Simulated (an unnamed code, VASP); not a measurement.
# Cross-check of CoSi2 between VASP and the unnamed code

Aim: how closely do two programs agree when they are given the same cell, functional and k mesh? The cell is taken from a series of runs on this material, whose earlier steps may have relaxed, scaled, displaced or heated it; both programs get it as it stands.

Calculated with the unnamed code; plane waves, with VASP 6.6.1 beside it; PBEsol.

## 1. Set-up

It takes space group Immm (No. 71, orthorhombic). Conventional cell: a = 3.752 Å, b = 3.832 Å, c = 5.257 Å, α = 90.00°, β = 90.00°, γ = 90.00°. Si has 4 Co at 2.30 to 2.32 Å nearest. Nearest to Co lie 8 Si at 2.30 to 2.32 Å. Farther neighbours are not listed.

Structure file:

```
Si Co
1.0
     0.02825    2.68115    2.62845
     2.68115    0.02825    2.62845
     2.70940    2.70940    0.00000
Si Co
2 1
Direct
  0.24724 0.24724 0.25276
  0.75276 0.75276 0.74724
  0.00000 0.00000 0.00000
```

## 2. VASP: zone-centre phonons, PBEsol

Second derivatives magnify differences that forces hide, and they need a tight electronic threshold.

Lines of VASP's logs that name or quote its potential files are left out.

File INCAR:

```
SYSTEM = CoSi2
PREC = Accurate
ENCUT = 600
EDIFF = 1E-08
NELM = 120
ISMEAR = 1
SIGMA = 0.2
LREAL = .FALSE.
ALGO = Normal
GGA = PS
NBANDS = 14
LASPH = .TRUE.
LORBIT = 11
LWAVE = .FALSE.
LCHARG = .FALSE.
ISIF = 2
IBRION = 8
GGA_COMPAT = .FALSE.
KPAR = 2
```

File POSCAR:

```
CoSi2
1.0
    0.0282517153      2.6811488081      2.6284493298
    2.6811488081      0.0282517153      2.6284493298
    2.7094005234      2.7094005234      0.0000000000
Si Co
2 1
Direct
    0.2472382657      0.2472382657      0.2527617343
    0.7527617343      0.7527617343      0.7472382657
    0.0000000000      0.0000000000      0.0000000000
```

File KPOINTS:

```
Automatic mesh
0
Gamma
16 16 16
0 0 0
```

PAW data sets: Si and Co (PBE family, release 64).

On the command line:

```console
$ mpirun -np 2 vasp_std
```

Numbers of over 12 decimals in the logs are rounded to 6 here.

What it wrote:

```text
[banner, memory and clock lines left out]
running    2 mpi-ranks, on    1 nodes
 distrk:  each k-point on    1 cores,    2 groups
 distr:  one band on    1 cores,    1 groups

 POSCAR found type information on POSCAR SiCo
 POSCAR found :  2 types and       3 ions
|                                                                             |
|               ----> ADVICE to this user running VASP <----                  |
|                                                                             |
|     You enforced a specific xc type in the INCAR file but a different       |
|     [... a line on the potential file left out ...]
|     I HOPE YOU KNOW WHAT YOU ARE DOING!                                     |
|                                                                             |

 LDA part: xc-table for (Slater+PW92), standard interpolation
 POSCAR, INCAR and KPOINTS ok, starting setup
 FFT: planning ... GRIDC
 FFT: planning ... GRID_SOFT
 FFT: planning ... GRID
 WAVECAR not read
 entering main loop
       N       E                     dE             d eps       ncg     rms          rms(c)
DAV:   1     0.703938328050E+02    0.70394E+02   -0.76425E+03 17412   0.131E+03
DAV:   2    -0.184047339417E+02   -0.88799E+02   -0.80617E+02 18042   0.241E+02
DAV:   3    -0.225239745323E+02   -0.41192E+01   -0.40025E+01 22866   0.585E+01
DAV:   4    -0.226060339583E+02   -0.82059E-01   -0.81904E-01 20490   0.765E+00
DAV:   5    -0.226085395004E+02   -0.25055E-02   -0.25053E-02 23320   0.144E+00    0.153E+01
DAV:   6    -0.263277628930E+02   -0.37192E+01   -0.33201E+01 19832   0.124E+02    0.180E+01
DAV:   7    -0.210035475446E+02    0.53242E+01   -0.14327E+01 22192   0.967E+01    0.349E+00
DAV:   8    -0.210117469870E+02   -0.81994E-02   -0.10095E+00 21444   0.746E+00    0.195E+00
DAV:   9    -0.209720526403E+02    0.39694E-01   -0.10401E-01 21648   0.643E+00    0.470E-01
DAV:  10    -0.209715639258E+02    0.48871E-03   -0.73690E-03 26058   0.130E+00    0.118E-01
DAV:  11    -0.209713851802E+02    0.17875E-03   -0.70236E-04 25284   0.511E-01    0.417E-02
DAV:  12    -0.209713971787E+02   -0.11998E-04   -0.42839E-05 20668   0.547E-02    0.208E-02
DAV:  13    -0.209713950519E+02    0.21268E-05   -0.40564E-06 26352   0.279E-02    0.595E-03
DAV:  14    -0.209713950295E+02    0.22427E-07   -0.10543E-06 27128   0.148E-02    0.289E-03
DAV:  15    -0.209713951084E+02   -0.78837E-07   -0.13803E-07 26230   0.687E-03    0.799E-04
DAV:  16    -0.209713951346E+02   -0.26225E-07   -0.12615E-08 12954   0.149E-03    0.241E-04
DAV:  17    -0.209713951331E+02    0.14970E-08   -0.49111E-09 11706   0.668E-04
   1 F= -.20971395E+02 E0= -.20971643E+02  d E =0.744624E-03
 Linear response reoptimize wavefunctions to high precision
DAV:   1    -0.209713951347E+02   -0.15812E-08   -0.79718E-10 13710   0.400E-04
DAV:   2    -0.209713951347E+02   -0.12733E-10   -0.19331E-10 10962   0.125E-04
 Linear response DOF=           4
 Linear response progress:
  Degree of freedom:   1/  4
       N       E                     dE             d eps       ncg     rms          rms(c)
RMM:   1    -0.206194768409E-01   -0.20619E-01    0.26442E-02144176   0.130E+00
RMM:   2    -0.178580137845E-01    0.27615E-02   -0.92912E-04 80812   0.580E-01    0.991E-02
RMM:   3    -0.180677365563E-01   -0.20972E-03   -0.52800E-04 95662   0.177E-01    0.529E-02
RMM:   4    -0.182719683483E-01   -0.20423E-03   -0.88942E-05 89352   0.736E-02    0.860E-03
RMM:   5    -0.182596942537E-01    0.12274E-04   -0.76090E-06 99517   0.219E-02    0.549E-03
RMM:   6    -0.182349941502E-01    0.24700E-04   -0.14437E-06 99234   0.912E-03    0.132E-03
RMM:   7    -0.182464046593E-01   -0.11411E-04   -0.26556E-07 91311   0.433E-03    0.657E-04
RMM:   8    -0.182480031998E-01   -0.15985E-05   -0.56937E-08100478   0.188E-03    0.434E-04
RMM:   9    -0.182466252432E-01    0.13780E-05    0.58600E-09101000   0.610E-04    0.870E-05
RMM:  10    -0.182467110299E-01   -0.85787E-07    0.22105E-09105142   0.173E-04    0.203E-05
RMM:  11    -0.182466982794E-01    0.12750E-07    0.27137E-09104669   0.556E-05    0.862E-06
RMM:  12    -0.182467020210E-01   -0.37415E-08    0.22897E-09109103   0.229E-05    0.316E-06
 first order change of Fermi-energy  -0.70775E-05
 force on displaced ion       1 direction 1 :  -8.634   0.313  -0.000
 Linear response progress:
  Degree of freedom:   2/  4
       N       E                     dE             d eps       ncg     rms          rms(c)
RMM:   1    -0.204749228674E-01   -0.20475E-01    0.31230E-02 43128   0.130E+00
RMM:   2    -0.179371759357E-01    0.25377E-02   -0.95434E-04 24585   0.567E-01    0.103E-01
RMM:   3    -0.181432343857E-01   -0.20606E-03   -0.52081E-04 28377   0.181E-01    0.567E-02
RMM:   4    -0.183374685520E-01   -0.19423E-03   -0.16009E-04 22775   0.156E-01    0.580E-02
RMM:   5    -0.183515041246E-01   -0.14036E-04   -0.60372E-05 22601   0.109E-01    0.778E-03
RMM:   6    -0.183386409354E-01    0.12863E-04   -0.79835E-06 29775   0.208E-02    0.468E-03
RMM:   7    -0.183172190506E-01    0.21422E-04   -0.14403E-06 27930   0.993E-03    0.168E-03
RMM:   8    -0.183289562932E-01   -0.11737E-04   -0.26986E-07 27123   0.461E-03    0.340E-04
RMM:   9    -0.183290719427E-01   -0.11565E-06   -0.33085E-08 31910   0.152E-03    0.160E-04
RMM:  10    -0.183283910030E-01    0.68094E-06    0.51541E-09 29940   0.499E-04    0.693E-05
RMM:  11    -0.183286202377E-01   -0.22923E-06    0.61050E-09 29551   0.212E-04    0.206E-05
RMM:  12    -0.183286183110E-01    0.19267E-08    0.45327E-09 32157   0.738E-05    0.107E-05
 first order change of Fermi-energy  -0.18860E-01
 force on displaced ion       1 direction 3 :  -0.000  -0.000  -9.580
 Linear response progress:
  Degree of freedom:   3/  4
       N       E                     dE             d eps       ncg     rms          rms(c)
RMM:   1    -0.175909168301E+00   -0.17591E+00   -0.13397E-01 50258   0.267E+00
RMM:   2    -0.172268753268E+00    0.36404E-02   -0.30301E-03 43742   0.733E-01    0.193E-01
RMM:   3    -0.172196745331E+00    0.72008E-04   -0.57056E-04 48024   0.178E-01    0.112E-01
RMM:   4    -0.172792052882E+00   -0.59531E-03   -0.35836E-04 51253   0.133E-01    0.958E-03
RMM:   5    -0.172767759358E+00    0.24294E-04   -0.16578E-05 51798   0.348E-02    0.480E-03
RMM:   6    -0.172751395397E+00    0.16364E-04   -0.11855E-06 52827   0.863E-03    0.178E-03
RMM:   7    -0.172738977264E+00    0.12418E-04   -0.14122E-07 46370   0.408E-03    0.120E-03
RMM:   8    -0.172731847990E+00    0.71293E-05   -0.24576E-08 45212   0.221E-03    0.373E-04
RMM:   9    -0.172728439769E+00    0.34082E-05   -0.86083E-09 52802   0.746E-04    0.492E-05
RMM:  10    -0.172728370021E+00    0.69748E-07   -0.35346E-09 55976   0.177E-04    0.257E-05
RMM:  11    -0.172728043690E+00    0.32633E-06   -0.31078E-09 54247   0.680E-05    0.524E-06
RMM:  12    -0.172728117745E+00   -0.74055E-07   -0.31615E-09 55981   0.331E-05    0.230E-06
RMM:  13    -0.172728102056E+00    0.15689E-07   -0.31020E-09 58563   0.209E-05    0.647E-07
RMM:  14    -0.172728095369E+00    0.66866E-08   -0.16097E-09 50151   0.163E-05    0.353E-07
 first order change of Fermi-energy   0.32460E-04
 force on displaced ion       3 direction 1 : -12.182   0.559  -0.000
 Linear response progress:
  Degree of freedom:   4/  4
       N       E                     dE             d eps       ncg     rms          rms(c)
RMM:   1    -0.175692689274E+00   -0.17569E+00   -0.13187E-01 28509   0.267E+00
RMM:   2    -0.172358178609E+00    0.33345E-02   -0.29542E-03 24761   0.720E-01    0.192E-01
RMM:   3    -0.172288854744E+00    0.69324E-04   -0.53675E-04 27225   0.174E-01    0.112E-01
RMM:   4    -0.172903528137E+00   -0.61467E-03   -0.36233E-04 28853   0.134E-01    0.898E-03
RMM:   5    -0.172872936350E+00    0.30592E-04   -0.15450E-05 29149   0.341E-02    0.490E-03
RMM:   6    -0.172859929002E+00    0.13007E-04   -0.11709E-06 28150   0.105E-02    0.375E-03
RMM:   7    -0.172846007022E+00    0.13922E-04   -0.30617E-07 24842   0.723E-03    0.100E-03
RMM:   8    -0.172834464401E+00    0.11543E-04   -0.86677E-08 29974   0.214E-03    0.407E-04
RMM:   9    -0.172830847013E+00    0.36174E-05   -0.11854E-08 26230   0.102E-03    0.192E-04
RMM:  10    -0.172830221468E+00    0.62555E-06   -0.22145E-09 26504   0.485E-04    0.398E-05
RMM:  11    -0.172830105537E+00    0.11593E-06   -0.20241E-09 30563   0.177E-04    0.113E-05
RMM:  12    -0.172830104897E+00    0.63965E-09   -0.17994E-09 31188   0.609E-05    0.540E-06
 first order change of Fermi-energy   0.10083E-03
 force on displaced ion       3 direction 3 :  -0.000  -0.000 -12.257
 Linear response finished
```

From OUTCAR (step 2):

```text
ion  position               nearest neighbor table
   1  0.247  0.247  0.253-   3 2.30   3 2.30   3 2.32   3 2.32   2 2.60   2 2.66   2 2.68   2 2.68
                             2 2.68   2 2.68
   2  0.753  0.753  0.747-   3 2.30   3 2.30   3 2.32   3 2.32   1 2.60   1 2.66   1 2.68   1 2.68
                             1 2.68   1 2.68
   3  0.000  0.000  0.000-   2 2.30   2 2.30   1 2.30   1 2.30   2 2.32   1 2.32   2 2.32   1 2.32

  LATTYP: Found a body centered orthorhombic cell.
 ALAT       =     3.7517630482
 B/A-ratio  =     1.0212987646
 C/A-ratio  =     1.4011808827

 Subroutine GETGRP returns: Found  8 space group operations
 (whereof  8 operations were pure point group operations)

The static configuration has the point symmetry D_2h.

 Found    621 irreducible k-points:

   k-points           NKPTS =    621   k-points in BZ     NKDIM =    621   number of bands    NBANDS=     14

   dimension x,y,z NGX =    30 NGY =   30 NGZ =   32
   dimension x,y,z NGXF=    60 NGYF=   60 NGZF=   64

   ENCUT  =  600.0 eV  44.10 Ry    6.64 a.u.   7.50  7.50  7.65*2*pi/ulx,y,z

   NELECT =      17.0000    total number of electrons

 k-points in reciprocal lattice and weights: Automatic mesh
   0.00000000  0.00000000  0.00000000       0.000
   0.06250000  0.00000000  0.00000000       0.001
   0.12500000  0.00000000  0.00000000       0.001
   0.18750000  0.00000000  0.00000000       0.001
   0.25000000  0.00000000  0.00000000       0.001
   0.31250000  0.00000000  0.00000000       0.001
   0.37500000  0.00000000  0.00000000       0.001
   0.43750000 -0.00000000  0.00000000       0.001
   0.50000000  0.00000000  0.00000000       0.000
[...]
0.25000000  0.25000000  0.50000000       0.000
  -0.25000000  0.25000000  0.50000000       0.000

 average (electrostatic) potential at core
       1 -78.9594       2 -78.9594       3 -77.8762

  Total       -0.5167771     -0.5167771      0.0101765     -0.5222977      0.0000000      0.0000000
  in kB      -21.9124333    -21.9124333      0.4315060    -22.1465191      0.0000000      0.0000000
  external PRESSURE =     -14.4644535 kB  Pullay stress =       0.0000000 kB

  energy-cutoff  :      600.00
  volume of cell :       37.79
      direct lattice vectors                 reciprocal lattice vectors
     0.028251715  2.681148808  2.628449330    -0.188473198  0.188473198  0.190226227
     2.681148808  0.028251715  2.628449330     0.188473198 -0.188473198  0.190226227
     2.709400523  2.709400523  0.000000000     0.184542668  0.184542668 -0.190226227

 POSITION                                       TOTAL-FORCE (eV/Angst)
 -----------------------------------------------------------------------------------
      1.35470      1.35470      1.29971        -0.000000     -0.000000     -0.000767
      4.06410      4.06410      3.95719         0.000000      0.000000      0.000767
      0.00000      0.00000      0.00000        -0.000000     -0.000000     -0.000000
 -----------------------------------------------------------------------------------
    total drift:                                0.000000     -0.000000      0.000000

 Eigenvectors and eigenvalues of the dynamical matrix
 ----------------------------------------------------

   1 f  =   10.646398 THz    66.893291 2PiTHz  355.125611 cm-1    44.029944 meV
             X         Y         Z           dx          dy          dz
      1.354700  1.354700  1.299707     0.000000   -0.000000   -0.707107
      4.064101  4.064101  3.957192     0.000000   -0.000000    0.707107
      0.000000  0.000000  0.000000    -0.000000    0.000000   -0.000000

   2 f  =   10.404485 THz    65.373305 2PiTHz  347.056250 cm-1    43.029472 meV
             X         Y         Z           dx          dy          dz
      1.354700  1.354700  1.299707     0.357730   -0.357730    0.000000
      4.064101  4.064101  3.957192     0.357730   -0.357730   -0.000000
      0.000000  0.000000  0.000000    -0.494022    0.494022   -0.000000

   3 f  =   10.208583 THz    64.142421 2PiTHz  340.521686 cm-1    42.219289 meV
             X         Y         Z           dx          dy          dz
      1.354700  1.354700  1.299707     0.000000   -0.000000   -0.506086
      4.064101  4.064101  3.957192     0.000000   -0.000000   -0.506086
      0.000000  0.000000  0.000000    -0.000000    0.000000    0.698394

   4 f  =   10.015271 THz    62.927806 2PiTHz  334.073494 cm-1    41.419816 meV
             X         Y         Z           dx          dy          dz
      1.354700  1.354700  1.299707    -0.500000    0.500000    0.000000
      4.064101  4.064101  3.957192     0.500000   -0.500000   -0.000000
      0.000000  0.000000  0.000000    -0.000000   -0.000000    0.000000

   5 f  =    9.940242 THz    62.456381 2PiTHz  331.570776 cm-1    41.109518 meV
             X         Y         Z           dx          dy          dz
      1.354700  1.354700  1.299707     0.357831    0.357831   -0.000000
      4.064101  4.064101  3.957192     0.357831    0.357831    0.000000
      0.000000  0.000000  0.000000    -0.493877   -0.493877   -0.000000

   6 f  =    9.706542 THz    60.988000 2PiTHz  323.775380 cm-1    40.143013 meV
             X         Y         Z           dx          dy          dz
      1.354700  1.354700  1.299707     0.500000    0.500000   -0.000000
      4.064101  4.064101  3.957192    -0.500000   -0.500000    0.000000
      0.000000  0.000000  0.000000    -0.000000    0.000000   -0.000000

   7 f/i=    0.001231 THz     0.007733 2PiTHz    0.041055 cm-1     0.005090 meV
             X         Y         Z           dx          dy          dz
      1.354700  1.354700  1.299707     0.349326   -0.349326   -0.000000
      4.064101  4.064101  3.957192     0.349326   -0.349326   -0.000000
      0.000000  0.000000  0.000000     0.505907   -0.505907   -0.000000

   8 f/i=    0.001685 THz     0.010590 2PiTHz    0.056218 cm-1     0.006970 meV
             X         Y         Z           dx          dy          dz
      1.354700  1.354700  1.299707     0.349224    0.349223    0.000000
      4.064101  4.064101  3.957192     0.349224    0.349223    0.000000
      0.000000  0.000000  0.000000     0.506049    0.506049    0.000000

   9 f/i=    0.002485 THz     0.015613 2PiTHz    0.082885 cm-1     0.010276 meV
             X         Y         Z           dx          dy          dz
      1.354700  1.354700  1.299707    -0.000000   -0.000000    0.493839
      4.064101  4.064101  3.957192    -0.000000   -0.000000    0.493839
      0.000000  0.000000  0.000000    -0.000000   -0.000000    0.715713

 ELASTIC MODULI CONTR FROM IONIC RELAXATION (kBar)
 Direction    XX          YY          ZZ          XY          YZ          ZX
 --------------------------------------------------------------------------------
 XX          -2.2105     -2.2105      3.6842     33.8639     -0.0000      0.0000
 YY          -2.2105     -2.2105      3.6842     33.8639     -0.0000      0.0000
 ZZ           3.6842      3.6842     -6.1406    -56.4422      0.0000     -0.0000
 XY          33.8639     33.8639    -56.4422   -518.7930      0.0000     -0.0000
 YZ          -0.0000     -0.0000      0.0000      0.0000   -632.9415      6.7723
 ZX           0.0000      0.0000     -0.0000     -0.0000      6.7723   -627.7957
 --------------------------------------------------------------------------------
```

This run has no spin polarisation, so a moment on Co, if there is one, isn't seen. Its electron count is odd, so without a moment it is a metal by construction.

(Continued in part 2 of 2.)

[Lines on the potential files, build, host, timing and source positions are cut from VASP's logs without a mark.]

[Logs are printed without paths, hosts, clocks, repeated set-up lines and the standing remarks that a program may print on its own settings, such as how far it seeks lower states.]

[Hosts, paths, dates, database ids (printed as entryN), source tags and the programs' standing remarks are cut or masked in the printed files.]

[VASP runs that did not converge can be left out without a line of their own.]
